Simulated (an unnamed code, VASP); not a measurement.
# Cross-check of BaBrF between VASP and the unnamed code, part 3 of 3

One calculation is typed for both programs; each brings its own data sets and cutoff. How far apart do they land?

VASP 6.6.1 and the unnamed code.

So far. Step 6 (VASP: band structure, PBE): The run ends at a pressure of 1.76 GPa, with forces up to 0.18 eV/Å.

### 11. VASP: band structure, r2SCAN

Level of this step: r2SCAN; plane waves and PAW (Ba_sv, Br, F) (VASP).

The same cell, functional, mesh and smearing now go to VASP, with its own data sets and cutoff.

File INCAR:

```
SYSTEM = BaBrF
PREC = Accurate
ENCUT = 460
EDIFF = 1E-06
NELM = 100
ISMEAR = 0
SIGMA = 0.03
LREAL = .FALSE.
ALGO = Normal
METAGGA = R2SCAN
LASPH = .TRUE.
NBANDS = 40
LORBIT = 11
LWAVE = .FALSE.
LCHARG = .FALSE.
KPAR = 4
```

File POSCAR:

```
BaBrF
1.0
    4.5080000000      0.0000000000      0.0000000000
    0.0000000000      4.5080000000      0.0000000000
    0.0000000000      0.0000000000      7.4410000000
Ba Br F
2 2 2
Direct
    0.0000000000      0.5000000000      0.8089000000
    0.5000000000      0.0000000000      0.1911000000
    0.0000000000      0.5000000000      0.3503000000
    0.5000000000      0.0000000000      0.6497000000
    0.5000000000      0.5000000000      0.0000000000
    0.0000000000      0.0000000000      0.0000000000
```

File KPOINTS:

```
Automatic mesh
0
Gamma
6 6 4
0 0 0
```

File KPOINTS_OPT:

```
Line mode
8
Line-mode
Reciprocal
  0.00000000   0.00000000   0.00000000 GAMMA
  0.00000000   0.50000000   0.00000000 X

  0.00000000   0.50000000   0.00000000 X
  0.50000000   0.50000000   0.00000000 M

  0.50000000   0.50000000   0.00000000 M
  0.00000000   0.00000000   0.00000000 GAMMA

  0.00000000   0.00000000   0.00000000 GAMMA
  0.00000000   0.00000000   0.50000000 Z

  0.00000000   0.00000000   0.50000000 Z
  0.00000000   0.50000000   0.50000000 R

  0.00000000   0.50000000   0.50000000 R
  0.50000000   0.50000000   0.50000000 A

  0.50000000   0.50000000   0.50000000 A
  0.00000000   0.00000000   0.50000000 Z

  0.00000000   0.50000000   0.00000000 X
  0.00000000   0.50000000   0.50000000 R

  0.50000000   0.50000000   0.00000000 M
  0.50000000   0.50000000   0.50000000 A
```

The projector-augmented-wave data sets are Ba_sv, Br and F (PBE family, release 64).

Command:

```
$ mpirun -np 4 vasp_std
```

Numbers of over 12 decimals in the logs are rounded to 6 here.

Output:

```text
[banner, memory and clock lines left out]
running    4 mpi-ranks, on    1 nodes
[...]
|                                                                             |
|               ----> ADVICE to this user running VASP <----                  |
|                                                                             |
|     You enforced a specific xc type in the INCAR file but a different       |
|     [... a line on the potential file left out ...]
|     I HOPE YOU KNOW WHAT YOU ARE DOING!                                     |
|                                                                             |

 LDA part: xc-table for (None), standard interpolation
 POSCAR, INCAR and KPOINTS ok, starting setup
[...]
entering main loop
       N       E                     dE             d eps       ncg     rms          rms(c)
DAV:   1     0.210964435046E+03    0.21096E+03   -0.20615E+04  2400   0.996E+02
DAV:   2    -0.101550414009E+03   -0.31251E+03   -0.29752E+03  3312   0.231E+02
[...]
DAV:  14    -0.106039255437E+03    0.41913E-05   -0.12628E-05  3016   0.202E-02    0.378E-03
DAV:  15    -0.106039254839E+03    0.59749E-06   -0.13922E-06  2120   0.632E-03
   1 F= -.10603925E+03 E0= -.10603925E+03  d E =-.832580E-28
 Start KPOINTS_OPT (optional k-point list driver)
k-point batch [1-30\72]
       N       E                     dE             ncg
DAV:   1    -0.258603091383E+04   -0.24188E+05     2400
DAV:   2    -0.119188903883E+05   -0.93329E+04     3288
DAV:   3    -0.124761937517E+05   -0.55730E+03     3080
DAV:   4    -0.124872808792E+05   -0.11087E+02     3552
DAV:   5    -0.124873382744E+05   -0.57395E-01     3008
DAV:   6    -0.124873398971E+05   -0.16227E-02     3240
DAV:   7    -0.124873399082E+05   -0.11105E-04     2760
DAV:   8    -0.124873399086E+05   -0.33679E-06     2080
[...]
k-point batch [61-72\72]
       N       E                     dE             ncg
DAV:   1     0.182470682114E+05   -0.16416E+05      960
DAV:   2     0.145222310145E+05   -0.37248E+04     1376
DAV:   3     0.143073836593E+05   -0.21485E+03     1240
DAV:   4     0.143032979385E+05   -0.40857E+01     1384
DAV:   5     0.143032623571E+05   -0.35581E-01     1192
DAV:   6     0.143032611091E+05   -0.12480E-02     1312
DAV:   7     0.143032610984E+05   -0.10779E-04     1104
DAV:   8     0.143032610981E+05   -0.30820E-06      872
```

From OUTCAR (step 11):

```text
  Total        0.7699499      0.7699499      0.6146533      0.0000000      0.0000000      0.0000000
  in kB        8.1578161      8.1578161      6.5124089      0.0000000      0.0000000      0.0000000
  external PRESSURE =       7.6093470 kB  Pullay stress =       0.0000000 kB

 POSITION                                       TOTAL-FORCE (eV/Angst)
 -----------------------------------------------------------------------------------
      0.00000      2.25400      6.01902         0.000000      0.000000     -0.093845
      2.25400      0.00000      1.42198        -0.000000      0.000000      0.093845
      0.00000      2.25400      2.60658         0.000000      0.000000     -0.006597
      2.25400      0.00000      4.83442         0.000000      0.000000      0.006597
      2.25400      2.25400      0.00000         0.000000      0.000000     -0.000000
      0.00000      0.00000      0.00000         0.000000     -0.000000     -0.000000
 -----------------------------------------------------------------------------------
    total drift:                                0.000000     -0.000000     -0.000000

  FREE ENERGIE OF THE ION-ELECTRON SYSTEM (eV)
  ---------------------------------------------------
  free  energy   TOTEN  =      -106.0392548391 eV

  energy  without entropy=     -106.0392548391  energy(sigma->0) =     -106.03925484

[... 2 parts as in an earlier step ...]

[... 1 further part left out ...]
[key lines of the parts left out:]
E-fermi :   0.0792
```

The run ends at a pressure of 0.76 GPa, with forces up to 0.094 eV/Å.

### 12. Comparison

What differs besides the data sets and the points named for the pairs above, as far as they apply: VASP keeps PBE cores, the unnamed code makes them for the functional; the cutoff is 500 eV in the unnamed code and 460 eV in VASP. Total energies have different zeros and are not compared.

Compared:

```
                     quantity  unnamed  VASP  difference
               pressure (GPa)    0.48   0.76       -0.28
gap over the path points (eV)   5.378  5.407      -0.029
```

Forces (eV/Å; atoms numbered as in POSCAR):

```csv
atom,"unnamed code x, y, z","VASP x, y, z"
Ba1,"0.000, 0.000, 0.006","0.000, 0.000, -0.094"
Ba2,"0.000, 0.000, -0.006","0.000, 0.000, 0.094"
Br3,"0.000, 0.000, -0.019","0.000, 0.000, -0.007"
Br4,"0.000, 0.000, 0.019","0.000, 0.000, 0.007"
F5,"0.000, 0.000, 0.000","0.000, 0.000, 0.000"
F6,"0.000, 0.000, 0.000","0.000, 0.000, 0.000"
```

Levels at points of the path, from each program's valence-band top (eV; 4 filled, then empty):

```csv
k (reciprocal lattice),unnamed code,VASP
0.000 0.000 0.000,-0.81 -0.04 0.00 0.00 5.38 6.24 6.72,-0.81 -0.04 0.00 0.00 5.41 6.21 6.69
0.000 0.143 0.000,-0.82 -0.22 -0.10 -0.06 5.72 6.63 6.74,-0.82 -0.22 -0.10 -0.06 5.76 6.61 6.72
0.000 0.286 0.000,-0.82 -0.50 -0.33 -0.13 6.60 6.77 6.88,-0.82 -0.49 -0.32 -0.13 6.66 6.74 6.88
0.000 0.500 0.000,-0.68 -0.68 -0.32 -0.32 6.52 6.52 6.99,-0.67 -0.67 -0.32 -0.32 6.51 6.51 6.99
0.071 0.500 0.000,-0.64 -0.64 -0.32 -0.32 6.55 6.55 6.99,-0.64 -0.64 -0.32 -0.32 6.53 6.53 6.98
0.286 0.500 0.000,-0.56 -0.56 -0.31 -0.31 6.82 6.82 7.09,-0.57 -0.57 -0.31 -0.31 6.80 6.80 7.10
0.429 0.500 0.000,-0.64 -0.64 -0.30 -0.30 6.92 6.92 7.39,-0.64 -0.64 -0.31 -0.31 6.91 6.91 7.40
0.429 0.429 0.000,-0.65 -0.60 -0.31 -0.29 6.87 6.95 7.23,-0.66 -0.60 -0.32 -0.30 6.86 6.93 7.23
0.286 0.286 0.000,-0.67 -0.54 -0.28 -0.18 6.76 6.88 6.91,-0.68 -0.54 -0.27 -0.19 6.74 6.85 6.89
0.071 0.071 0.000,-0.81 -0.15 -0.05 -0.01 5.55 6.43 6.73,-0.81 -0.15 -0.05 -0.01 5.59 6.41 6.71
```

The forces differ by 34 meV/Å r.m.s., where the r.m.s. force is 0.007 eV/Å in the unnamed code and 0.031 eV/Å in VASP: the cell lies near the minimum of the unnamed code, so a percentage would say little (all taken over all components). Among the levels compared at these points, filled levels agree within 11 meV and empty ones within 112 meV.

### 13. Further runs

Further runs change the set-up of one program: the unnamed code's method, potentials or start, or VASP's data sets, cutoff or form of LDA. The table gives the unnamed code less VASP for each quantity, since a change that brings one quantity closer may part another.

```
                                        run  r.m.s. force difference (meV/Å)  pressure (GPa)  gap over the path points (eV)
                                   as above                               34           -0.28                         -0.029
                       cores kept as stored                               33           -0.28                         -0.026
  unnamed's larger PAW set (cutoff 1300 eV)                               35           -0.29                         -0.026
norm-conserving potentials (cutoff 1250 eV)                               37           -0.33                         -0.023
```

Wall times of the further runs, in the table's order: the unnamed code 8.4 s, the unnamed code 57 s and the unnamed code 52 s, on 4 threads of Arm Neoverse V1, shared host.

### 14. What came out

| Property | Result |
| --- | --- |
| r.m.s. force difference (band structure, LDA) | 38 meV/Å |
| r.m.s. force difference (band structure, PBE) | 36 meV/Å |
| r.m.s. force difference (band structure, r2SCAN) | 34 meV/Å |

In words: The r.m.s. force difference is 38 meV/Å (band structure, LDA), beyond the 12 meV/Å picked in this series as the mark of a large difference. Band structure, LDA, cores kept as stored: the difference in gap over the path points goes from -0.0020 to -0.0070 eV. Band structure, LDA, the unnamed code's larger PAW set (cutoff 1300 eV): the difference in gap over the path points goes from -0.0020 to -6.0e-4 eV. Band structure, LDA, norm-conserving potentials (cutoff 1143 eV): the difference in gap over the path points goes from -0.0020 to 0.0042 eV. For band structure, PBE, no further run moves any of the tabulated differences by more than a quarter of its size. For band structure, r2SCAN, no further run moves any of the tabulated differences by more than a quarter of its size. How closely two codes agree says nothing of how well the functional describes the real material.

[Lines on the potential files, build, host, timing and source positions are cut from VASP's logs without a mark.]

[Logs are printed without paths, hosts, clocks, repeated set-up lines and the standing remarks that a program may print on its own settings, such as how far it seeks lower states.]

[Hosts, paths, dates, database ids (printed as entryN), source tags and the programs' standing remarks are cut or masked in the printed files.]
